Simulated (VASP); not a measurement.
# LiH (Fm-3m) in VASP: notebook, part 2 of 2

VASP 6.6.1. Earlier steps stand in the parts before.

**4. Single point, PBE**

This run uses another cell than the first one, of 10.14 Å³/atom, 1.200 times its volume.

Input file INCAR:

```
SYSTEM = LiH
ALGO = Normal ; EDIFF = 1E-6
ENCUT = 520 ; GGA = PE
ISIF = 2 ; ISMEAR = 0
LASPH = .TRUE. ; LCHARG = .FALSE.
LREAL = .FALSE. ; LWAVE = .FALSE.
NBANDS = 9 ; NELM = 100
PREC = Accurate ; SIGMA = 0.05
```

Input file KPOINTS:

```
k-points
0
G
  14 14 14
  0 0 0
```

Input file POSCAR:

```
LiH
1.0
    0.0000000000      2.1643698408      2.1643698408
    2.1643698408      0.0000000000      2.1643698408
    2.1643698408      2.1643698408      0.0000000000
Li H
1 1
Direct
    0.0000000000      0.0000000000      0.0000000000
    0.5000000000      0.5000000000      0.5000000000
```

Potentials or basis: VASP PAW PBE potentials, release 64 (Li_sv, H).

Run with:

```
cat potpaw_PBE.64/Li_sv/POTCAR potpaw_PBE.64/H/POTCAR > POTCAR
mpirun -np 1 vasp_std > vasp.out
```

OUTCAR:

```text
SYSTEM = LiH
   EDIFF = 1E-6
   ENCUT = 520
   GGA = PE
   ISIF = 2
   ISMEAR = 0
   LASPH = .TRUE.
   LREAL = .FALSE.
   NELM = 100
   PREC = Accurate

 ion  position               nearest neighbor table
   1  0.000  0.000  0.000-
   2  0.500  0.500  0.500-

  LATTYP: Found a face centered cubic cell.
 ALAT       =     4.3287396816

  Lattice vectors:

 A1 = (   0.0000000000,   2.1643698408,   2.1643698408)
 A2 = (   2.1643698408,   0.0000000000,   2.1643698408)
 A3 = (   2.1643698408,   2.1643698408,   0.0000000000)

Analysis of symmetry for initial positions (statically):
=====================================================================
 Subroutine PRICEL returns:
 Original cell was already a primitive cell.

 Routine SETGRP: Setting up the symmetry group for a
 face centered cubic supercell.

 Subroutine GETGRP returns: Found 48 space group operations
 (whereof 48 operations were pure point group operations)
 out of a pool of 48 trial point group operations.

The static configuration has the point symmetry O_h .

Analysis of symmetry for dynamics (positions and initial velocities):
=====================================================================
 Subroutine PRICEL returns:
 Original cell was already a primitive cell.

 Routine SETGRP: Setting up the symmetry group for a
 face centered cubic supercell.

 Subroutine GETGRP returns: Found 48 space group operations
 (whereof 48 operations were pure point group operations)
 out of a pool of 48 trial point group operations.

The dynamic configuration has the point symmetry O_h .

 Subroutine INISYM returns: Found 48 space group operations
 (whereof 48 operations are pure point group operations),
 and found     1 'primitive' translations

----------------------------------------------------------------------------------------

                                     Primitive cell

  volume of cell :      20.2780

  direct lattice vectors                    reciprocal lattice vectors
     0.000000000  2.164369841  2.164369841    -0.231014123  0.231014123  0.231014123
     2.164369841  0.000000000  2.164369841     0.231014123 -0.231014123  0.231014123
     2.164369841  2.164369841  0.000000000     0.231014123  0.231014123 -0.231014123

  length of vectors
     3.060881183  3.060881183  3.060881183     0.400128198  0.400128198  0.400128198

  position of ions in fractional coordinates (direct lattice)
     0.000000000  0.000000000  0.000000000
     0.500000000  0.500000000  0.500000000

  ion indices of the primitive-cell ions
   primitive index   ion index
                 1           1
                 2           2

----------------------------------------------------------------------------------------

 KPOINTS: k-points

Automatic generation of k-mesh.
 Grid dimensions read from file:
 generate k-points for:   14   14   14

 Generating k-lattice:

  Cartesian coordinates                     Fractional coordinates (reciprocal lattice)
    -0.016501009  0.016501009  0.016501009     0.071428571  0.000000000  0.000000000
     0.016501009 -0.016501009  0.016501009     0.000000000  0.071428571  0.000000000
     0.016501009  0.016501009 -0.016501009     0.000000000  0.000000000  0.071428571

  Length of vectors
     0.028580586  0.028580586  0.028580586

  Shift w.r.t. Gamma in fractional coordinates (k-lattice)
     0.000000000  0.000000000  0.000000000

 Subroutine IBZKPT returns following result:
 ===========================================

 Found    104 irreducible k-points:

 Following reciprocal coordinates:
            Coordinates               Weight
  0.000000  0.000000  0.000000      1.000000
  0.071429  0.000000  0.000000      8.000000
  0.142857  0.000000  0.000000      8.000000
  0.214286  0.000000  0.000000      8.000000
  0.285714  0.000000  0.000000      8.000000
  0.357143  0.000000  0.000000      8.000000
[... 16 lines left out ...]
  0.214286  0.142857  0.000000     24.000000
  0.285714  0.142857  0.000000     24.000000
 [... further k-points ...]
   k-points           NKPTS =    104   k-points in BZ     NKDIM =    104   number of bands    NBANDS=      9
   number of dos      NEDOS =    301   number of ions     NIONS =      2
   total plane-waves  NPLWV =  13824
   dimension x,y,z NGX =    24 NGY =   24 NGZ =   24
   dimension x,y,z NGXF=    48 NGYF=   48 NGZF=   48
   ions per type =               1   1
   NGX,Y,Z   is equivalent  to a cutoff of  13.04, 13.04, 13.04 a.u.
   NGXF,Y,Z  is equivalent  to a cutoff of  26.07, 26.07, 26.07 a.u.
 SYSTEM =  LiH
   PREC   = accura    normal or accurate (medium, high low for compatibility)
   ISTART =      0    job   : 0-new  1-cont  2-samecut
   ICHARG =      2    charge: 1-file 2-atom 10-const
   ISPIN  =      1    spin polarized calculation?
   LNONCOLLINEAR =      F non collinear calculations
   LSORBIT =      F    spin-orbit coupling
   LASPH  =      T    aspherical Exc in radial PAW
   ENCUT  =  520.0 eV  38.22 Ry    6.18 a.u.   5.69  5.69  5.69*2*pi/ulx,y,z
   NELM   =    100;   NELMIN=  2; NELMDL= -5     # of ELM steps
   EDIFF  = 0.1E-05   stopping-criterion for ELM
   LREAL  =      F    real-space projection
   EDIFFG = 0.1E-04   stopping-criterion for IOM
   NSW    =      0    number of steps for IOM
   IBRION =     -1    ionic relax: 0-MD 1-quasi-New 2-CG
   NFREE  =      0    steps in history (QN), initial steepest desc. (CG)
   ISIF   =      2    stress and relaxation
   ISYM   =      2    0-nonsym 1-usesym 2-fastsym
   POTIM  = 0.5000    time-step for ionic-motion
   TEBEG  =    0.0;   TEEND  =   0.0 temperature during run
   PSTRESS=    0.0 pullay stress
   NELECT =       4.0000    total number of electrons
   NUPDOWN=      -1.0000    fix difference up-down
   EMIN   =  10.00;   EMAX   =-10.00  energy-range for DOS
   EFERMI =   0.00;   METHOD = LEGACY
   ISMEAR =     0;   SIGMA  =   0.05  broadening in eV -4-tet -1-fermi 0-gaus
   EFERMI_NEDOS =   21; number of points for ismear=-14 and -15
   IALGO  =     38    algorithm
   IMIX   =      4    mixing-type and parameters
     AMIX     =   0.40;   BMIX     =  1.00
     AMIX_MAG =   1.60;   BMIX_MAG =  1.00
  volume/ion in A,a.u.               =      10.14        68.42
  Fermi-wavevector in a.u.,A,eV,Ry     =   0.952986  1.800883 12.356580  0.908183
  Thomas-Fermi vector in A             =   2.081600
   LORBIT       =      0    0 simple, 1 ext, 2 COOP (PROOUT), +10 PAW based schemes
   GGA     = PE    functional components
   LHFCALC =     F    Hartree Fock is set to
   AEXX    =    0.0000 exact exchange contribution
   IVDW    =     0    specifies the selected vdW correction
   LEPSILON=     F    determine dielectric tensor
   LRPA    =     F    only Hartree local field effects (RPA)
 non-spin polarized calculation
 Gauss-broadening in eV      SIGMA  =   0.05
  energy-cutoff  :      520.00
  volume of cell :       20.28
 maximum number of plane-waves:       568
   NGX = 11   NGY = 11   NGZ = 11

 number of electron       3.9999995 magnetization

 Free energy of the ion-electron system (eV)
  ---------------------------------------------------
  ext. energy  EPLUGINS =         0.00000000
  ---------------------------------------------------
  free energy    TOTEN  =        -6.03921619 eV

  energy without entropy =       -6.03921619  energy(sigma->0) =       -6.03921619

 E-fermi :  -0.6148     XC(G=0):  -7.7977

 val. band max:       -0.8625037822   @ k =   0.5000   0.5000   0.0000
 cond. band min:       2.2414619030   @ k =   0.5000   0.5000   0.0000
 fundamental gap:      3.1039656852
 Fermi energy:        -0.6148003085

 k-point     1 :       0.0000    0.0000    0.0000
  band No.  band energies     occupation
      1     -45.4581      2.00000
      2      -5.4597      2.00000
      3      12.4875      0.00000
      4      14.8137      0.00000
      5      14.8138      0.00000
      6      14.8138      0.00000
      7      19.1342      0.00000
      8      19.1342      0.00000
      9      19.1343      0.00000

 k-point     2 :       0.0714    0.0000    0.0000
  band No.  band energies     occupation
      1     -45.4572      2.00000
      2      -5.3769      2.00000
      3      12.0007      0.00000
      4      14.2163      0.00000
      5      14.6424      0.00000
      6      14.6424      0.00000
      7      18.6247      0.00000
      8      19.5076      0.00000
      9      19.5076      0.00000
[... 253 lines left out ...]
 k-point    24 :       0.2857    0.1429    0.0000
  band No.  band energies     occupation
      1     -45.4472      2.00000
      2      -4.2631      2.00000
      3       7.9624      0.00000
      4      10.7117      0.00000
      5      11.6305      0.00000
      6      14.4973      0.00000
      7      16.8532      0.00000
      8      19.8981      0.00000
      9      21.9548      0.00000

 [... further k-points ...]
[... 5 lines left out ...]
  --------------------------------------------------------------------------------------
  -------------------------------------------------------------------------------------
  Total       -0.7404753     -0.7404753     -0.7404753     -0.0000000      0.0000000      0.0000000
  in kB      -58.5055024    -58.5055024    -58.5055024     -0.0000000      0.0000000      0.0000000
  external PRESSURE =     -58.5055024 kB  Pullay stress =       0.0000000 kB

 VOLUME and BASIS-vectors are now :
 -----------------------------------------------------------------------------
  energy-cutoff  :      520.00
  volume of cell :       20.28
      direct lattice vectors                 reciprocal lattice vectors
     0.000000000  2.164369841  2.164369841    -0.231014123  0.231014123  0.231014123
     2.164369841  0.000000000  2.164369841     0.231014123 -0.231014123  0.231014123
     2.164369841  2.164369841  0.000000000     0.231014123  0.231014123 -0.231014123

 POSITION                                       TOTAL-FORCE (eV/Angst)
 -----------------------------------------------------------------------------------
      0.00000      0.00000      0.00000        -0.000000     -0.000000     -0.000000
      2.16437      2.16437      2.16437         0.000000      0.000000      0.000000
 -----------------------------------------------------------------------------------
    total drift:                                0.000000     -0.000000     -0.000000

  FREE ENERGIE OF THE ION-ELECTRON SYSTEM (eV)
  ---------------------------------------------------
  free  energy   TOTEN  =        -6.0392161921 eV

  energy  without entropy=       -6.0392161921  energy(sigma->0) =       -6.03921619
```

Wall time 5.2 s (1 thread of Intel Xeon 6975P-C (Granite Rapids), shared host); peak memory 0.14 GiB.

What came out:

```yaml
Free_energy: -6.0392 eV
Band_gap_on_the_k_mesh: 3.10 eV, direct
```

Caveat: the cutoff is under 1.25 times the usual one of these potentials, so pressure, stress and relaxed cells hold a basis-set (Pulay) error.
